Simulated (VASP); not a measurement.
# Rb4Be8B4O12F7 (a cell with a defect) in VASP: further runs

The runs below take Rb4Be8B4O12F7 (a cell with a defect) through single point, with PBE.

All numbers are computed with VASP 6.6.1; they aren't measurements. Logs are shortened: lines on timing, memory, paths and dates and some standing lists are left out, and cuts for length are marked.

## Step 1: Starting point

The cell holds a defect, 35 atoms: a = 8.727 Å, b = 8.727 Å, c = 8.727 Å, α = 63.03°, β = 63.03°, γ = 63.03°.

## Step 2: Single point, PBE

INCAR

```
PREC = Accurate ; ENCUT = 520
EDIFF = 1E-6 ; ISMEAR = -1
SIGMA = 0.05 ; LREAL = Auto
LASPH = T ; NELM = 100
ALGO = Fast ; ISIF = 2
LWAVE = F ; LCHARG = T
GGA = PE ; LELF = T
LVHAR = T ; NBANDS = 116
```

KPOINTS

```
regular mesh
0
Gamma
  1 1 1
```

POSCAR

```
Rb4Be8B4O12F7
1.0
   -4.5618050000     -2.6337600000      6.9578660000
    4.5618050000     -2.6337600000      6.9578660000
    0.0000000000      5.2675190000      6.9578660000
Rb Be B O F
4 8 4 12 7
Direct
    0.0087325474     -0.0103169297      0.0017137323
    0.4800883701      0.5017903060      0.0135989603
    0.4946664740      0.0146810297      0.4896800717
    0.0114265250      0.4889787220      0.4929165559
    0.1979905996      0.1851886495      0.2175221729
    0.8303431476      0.8130254411      0.7683766217
    0.6707340262      0.6665032448      0.1705095008
    0.3016059595      0.3016059595      0.8167061996
    0.6666794632      0.2064230516      0.6980976204
    0.2963719463      0.8051398572      0.3073397035
    0.1938367569      0.7023196930      0.6950067027
    0.8037585870      0.3096559237      0.3111458358
    0.4870580758      0.5034331729      0.5047948059
   -0.0044541809      0.0101453033      0.5020938796
    0.0156938072      0.5037681550     -0.0035997711
    0.4860291487     -0.0068678515      0.0188505932
    0.4928008443      0.6491205467      0.3379288965
    0.6379073815      0.3561329523      0.5046519376
    0.3383779229      0.5093409518      0.6575558747
   -0.0045588540      0.1645847196      0.3445397584
    0.1373005430      0.8469319280      0.5003175333
    0.8428653706      0.0171615100      0.6543886025
    0.0070587122      0.6478357730      0.8491729976
    0.1607347670      0.3481824987      0.0183133535
    0.8629569864      0.5074617383      0.1566874311
    0.4867769936      0.1295499750      0.8529741073
    0.6496736724      0.8538033974      0.0217175804
    0.3383438653     -0.0062784936      0.1762082858
    0.2902561791      0.2545027876      0.2765560744
    0.7369322720      0.7126217195      0.7508045667
    0.2257919051      0.2448413822      0.7336727455
    0.7925177898      0.2605134626      0.7424617911
    0.2244977603      0.7495969261      0.2147180905
    0.2994999604      0.7480504793      0.7671726378
    0.7524340950      0.2605235465      0.1858725745
```

Potentials or basis: VASP PAW PBE potentials, release 64 (Rb_sv, Be, B, O, F).

Started as:

```bash
cat potpaw_PBE.64/Rb_sv/POTCAR potpaw_PBE.64/Be/POTCAR potpaw_PBE.64/B/POTCAR potpaw_PBE.64/O/POTCAR potpaw_PBE.64/F/POTCAR > POTCAR
mpirun -np 1 vasp_gam > vasp.out
```

OUTCAR:

```text
PREC = Accurate
   ENCUT = 520
   EDIFF = 1E-6
   ISMEAR = -1
   LREAL = Auto
   LASPH = T
   NELM = 100
   ISIF = 2
   GGA = PE

 ion  position               nearest neighbor table
   1  0.009  0.990  0.002-  33 2.73  35 2.93  31 3.02  32 3.04  34 3.07  27 3.73  23 3.79  22 3.79
                            10 3.81  11 3.82  28 3.84  20 3.87   8 3.89  12 4.03   2 4.38   4 4.53
   2  0.480  0.502  0.014-  34 2.75  29 2.82  35 2.86  33 2.87  30 2.99  32 3.31   7 3.57  24 3.58
                            17 3.66  19 3.80   5 3.82  10 3.84  11 3.87   9 3.93  12 3.99   8 4.01
   3  0.495  0.015  0.490-  29 2.67  34 2.99  31 3.02  30 3.24  35 3.24   5 3.67  28 3.67  26 3.70
                            18 3.79  12 3.90  11 3.92   6 3.94   8 3.94   9 3.98   4 4.37   2 4.40
   4  0.011  0.489  0.493-  32 2.85  31 2.89  29 2.91  33 3.04  30 3.08  25 3.63  20 3.68   5 3.71
                            21 3.79  19 3.83  10 3.86   6 3.87  18 3.87   8 3.95  12 3.96   9 4.02
   5  0.198  0.185  0.218-  29 1.54  28 1.65  20 1.65  24 1.73   3 3.67   4 3.71   2 3.82
   6  0.830  0.813  0.768-  30 1.53  22 1.63  23 1.73  27 2.13   4 3.87   3 3.94
   7  0.671  0.667  0.171-  27 1.55  17 1.59  25 1.62   2 3.57
   8  0.302  0.302  0.817-  31 1.51  26 1.67  24 1.73  19 1.78   1 3.89   3 3.94   4 3.95   2 4.01

   9  0.667  0.206  0.698-  32 1.61  18 1.65  26 1.72  22 1.72   2 3.93   3 3.98   4 4.02
  10  0.296  0.805  0.307-  33 1.54  28 1.62  17 1.68  21 1.70   1 3.81   2 3.84   4 3.86
  11  0.194  0.702  0.695-  34 1.58  19 1.65  23 1.68  21 1.72   1 3.82   2 3.87   3 3.92
  12  0.804  0.310  0.311-  35 1.62  20 1.63  18 1.73  25 1.77   3 3.90   4 3.96   2 3.99   1 4.03
[... 10 lines left out ...]
  22  0.843  0.017  0.654-  14 1.39   6 1.63   9 1.72   1 3.79
  23  0.007  0.648  0.849-  15 1.33  11 1.68   6 1.73   1 3.79
  24  0.161  0.348  0.018-  15 1.38   5 1.73   8 1.73   2 3.58
  25  0.863  0.507  0.157-  15 1.43   7 1.62  12 1.77   4 3.63
  26  0.487  0.130  0.853-  16 1.40   8 1.67   9 1.72   3 3.70
  27  0.650  0.854  0.022-  16 1.40   7 1.55   6 2.13   1 3.73
  28  0.338  0.994  0.176-  16 1.39  10 1.62   5 1.65   3 3.67   1 3.84
  29  0.290  0.255  0.277-   5 1.54   3 2.67   2 2.82   4 2.91
  30  0.737  0.713  0.751-   6 1.53   2 2.99   4 3.08   3 3.24
  31  0.226  0.245  0.734-   8 1.51   4 2.89   1 3.02   3 3.02
  32  0.793  0.261  0.742-   9 1.61   4 2.85   1 3.04   2 3.31
  33  0.224  0.750  0.215-  10 1.54   1 2.73   2 2.87   4 3.04
  34  0.299  0.748  0.767-  11 1.58   2 2.75   3 2.99   1 3.07
  35  0.752  0.261  0.186-  12 1.62   2 2.86   1 2.93   3 3.24

  LATTYP: Found a trigonal (rhomboedric) cell.
 ALAT       =     8.7268926709
 COS(alpha) =     0.4535074586

  Lattice vectors:

 A1 = (  -4.5618050000,  -2.6337600000,   6.9578660000)
 A2 = (   4.5618050000,  -2.6337600000,   6.9578660000)
 A3 = (   0.0000000000,   5.2675190000,   6.9578660000)

Analysis of symmetry for initial positions (statically):
=====================================================================
[... 181 lines left out ...]
   ISMEAR =    -1;   SIGMA  =   0.05  broadening in eV -4-tet -1-fermi 0-gaus
   EFERMI_NEDOS =   21; number of points for ismear=-14 and -15
   IALGO  =     68    algorithm
   IMIX   =      4    mixing-type and parameters
     AMIX     =   0.40;   BMIX     =  1.00
     AMIX_MAG =   1.60;   BMIX_MAG =  1.00
  volume/ion in A,a.u.               =      14.33        96.71
  Fermi-wavevector in a.u.,A,eV,Ry     =   1.174047  2.218626 18.754073  1.378386
  Thomas-Fermi vector in A             =   2.310450
   LORBIT       =      0    0 simple, 1 ext, 2 COOP (PROOUT), +10 PAW based schemes
   GGA     = PE    functional components
   LHFCALC =     F    Hartree Fock is set to
   AEXX    =    0.0000 exact exchange contribution
   IVDW    =     0    specifies the selected vdW correction
   LEPSILON=     F    determine dielectric tensor
   LRPA    =     F    only Hartree local field effects (RPA)
 non-spin polarized calculation
 RMM-DIIS sequential band-by-band and
  energy-cutoff  :      520.00
  volume of cell :      501.58
 maximum number of plane-waves:      6757
 NGX is ok and might be reduce to    70
   NGX = 33   NGY = 33   NGZ = 33

 number of electron     184.9999999 magnetization

 Free energy of the ion-electron system (eV)
  ---------------------------------------------------
  ext. energy  EPLUGINS =         0.00000000
  ---------------------------------------------------
  free energy    TOTEN  =      -226.17115953 eV

  energy without entropy =     -226.10184481  energy(sigma->0) =     -226.13650217

 E-fermi :   3.5025     XC(G=0):  -8.3315

 val. band max:        3.5025400928   @ k =   0.0000   0.0000   0.0000
 cond. band min:       5.4152646190   @ k =   0.0000   0.0000   0.0000
 fundamental gap:      1.9127245262
 Fermi energy:         3.5025400928

 k-point     1 :       0.0000    0.0000    0.0000
  band No.  band energies     occupation
      1     -25.0853      2.00000
      2     -24.9120      2.00000
      3     -24.8365      2.00000
      4     -24.7159      2.00000
      5     -22.2222      2.00000
      6     -22.0781      2.00000
[... 96 lines left out ...]
    103       7.0569      0.00000
    104       7.2070      0.00000
 [bands above 104 left out]

------------------------ aborting loop because EDIFF is reached ----------------------------------------

  FORCE on cell =-STRESS in cart. coord.  units (eV):
  Direction    XX          YY          ZZ          XY          YZ          ZX
  --------------------------------------------------------------------------------------
  -------------------------------------------------------------------------------------
  Total       -8.5226788    -13.2671848     -3.3938864     -1.2960806     -0.1158169      1.2169909
  in kB      -27.2236612    -42.3788523    -10.8409592     -4.1400198     -0.3699495      3.8873867
  external PRESSURE =     -26.8144909 kB  Pullay stress =       0.0000000 kB

 VOLUME and BASIS-vectors are now :
 -----------------------------------------------------------------------------
  energy-cutoff  :      520.00
  volume of cell :      501.58
      direct lattice vectors                 reciprocal lattice vectors
    -4.561805000 -2.633760000  6.957866000    -0.109605737 -0.063280894  0.047907406
     4.561805000 -2.633760000  6.957866000     0.109605737 -0.063280894  0.047907406
     0.000000000  5.267519000  6.957866000     0.000000000  0.126561788  0.047907415

 POSITION                                       TOTAL-FORCE (eV/Angst)
 -----------------------------------------------------------------------------------
      4.47491     -2.62056      6.95877         0.320081     -0.259579     -0.057456
      0.09900     -2.51440      6.92640        -0.235975     -0.245732     -0.060427
     -2.18960      1.23790      6.95110        -0.192626      0.257296      0.199708
      2.17850      1.27850      6.91140         0.047150      0.223270      0.040838
     -0.05840      0.13660      4.17960         0.643676     -0.938046     -0.552627
     -0.07900     -0.28080     16.78060        -0.089185      1.729476      0.177973
[... 27 lines left out ...]
      2.04620      1.28210     12.62660         0.957667     -0.161907     -0.545014
     -2.24400     -1.68880      8.34130         0.129154      0.878088      0.870030
 -----------------------------------------------------------------------------------
    total drift:                               -0.007510     -0.003371     -0.005921

  FREE ENERGIE OF THE ION-ELECTRON SYSTEM (eV)
  ---------------------------------------------------
  free  energy   TOTEN  =      -226.1711595286 eV

  energy  without entropy=     -226.1018448106  energy(sigma->0) =     -226.13650217
```

Run time: 3.1 min. Hardware: 1 thread of Intel Xeon Platinum 8488C (Sapphire Rapids), shared host; peak memory 0.73 GiB.

What came out:

| Property | Result |
| --- | --- |
| Free energy | -226.1712 eV |
| Pressure | -2.7 GPa |
| Largest force | 2.958 eV/Å |
| Band gap on the k mesh | none (metal or under the smearing width) |

Forces in eV/Å, atoms in the order of the input:
```
Rb   0.320 -0.260 -0.057
Rb  -0.236 -0.246 -0.060
Rb  -0.193  0.257  0.200
Rb   0.047  0.223  0.041
Be   0.644 -0.938 -0.553
Be  -0.089  1.729  0.178
Be  -0.281 -0.413  0.723
Be   0.324  0.264  0.396
Be  -1.540 -0.129  0.911
Be   0.244  0.134  0.023
Be  -0.672  0.144 -0.067
Be   0.005 -1.170 -0.280
B    0.783 -0.601 -0.039
B    0.645 -0.643 -0.495
B   -0.338  2.923  0.299
B   -0.878 -0.521  0.407
O   -0.113  0.951 -0.105
O   -1.344 -0.088 -0.653
O   -0.721 -0.272 -0.371
O   -0.946  1.517  0.495
O   -0.010  0.288  0.826
O   -1.208  0.180 -1.439
O    1.271 -2.497  0.216
O   -0.511 -1.331 -0.461
O    1.231  0.717 -0.496
O    0.856 -0.685  1.083
O   -0.203 -0.043 -0.679
O    0.220 -0.952 -0.003
F    0.253  0.296 -0.132
F    0.274 -0.635  0.507
F    0.213  0.124 -0.450
F    1.078  0.662 -0.269
F   -0.212  0.299 -0.017
F    0.958 -0.162 -0.545
F    0.129  0.878  0.870
```

Stress tensor (GPa, compression positive):
```
-2.72 -0.41  0.39
-0.41 -4.24 -0.04
 0.39 -0.04 -1.08
```

Caveat: an odd number of electrons without spin polarisation forces a metal; a magnetic or distorted state may lie lower.

(Part 1 of 4 ends here.)
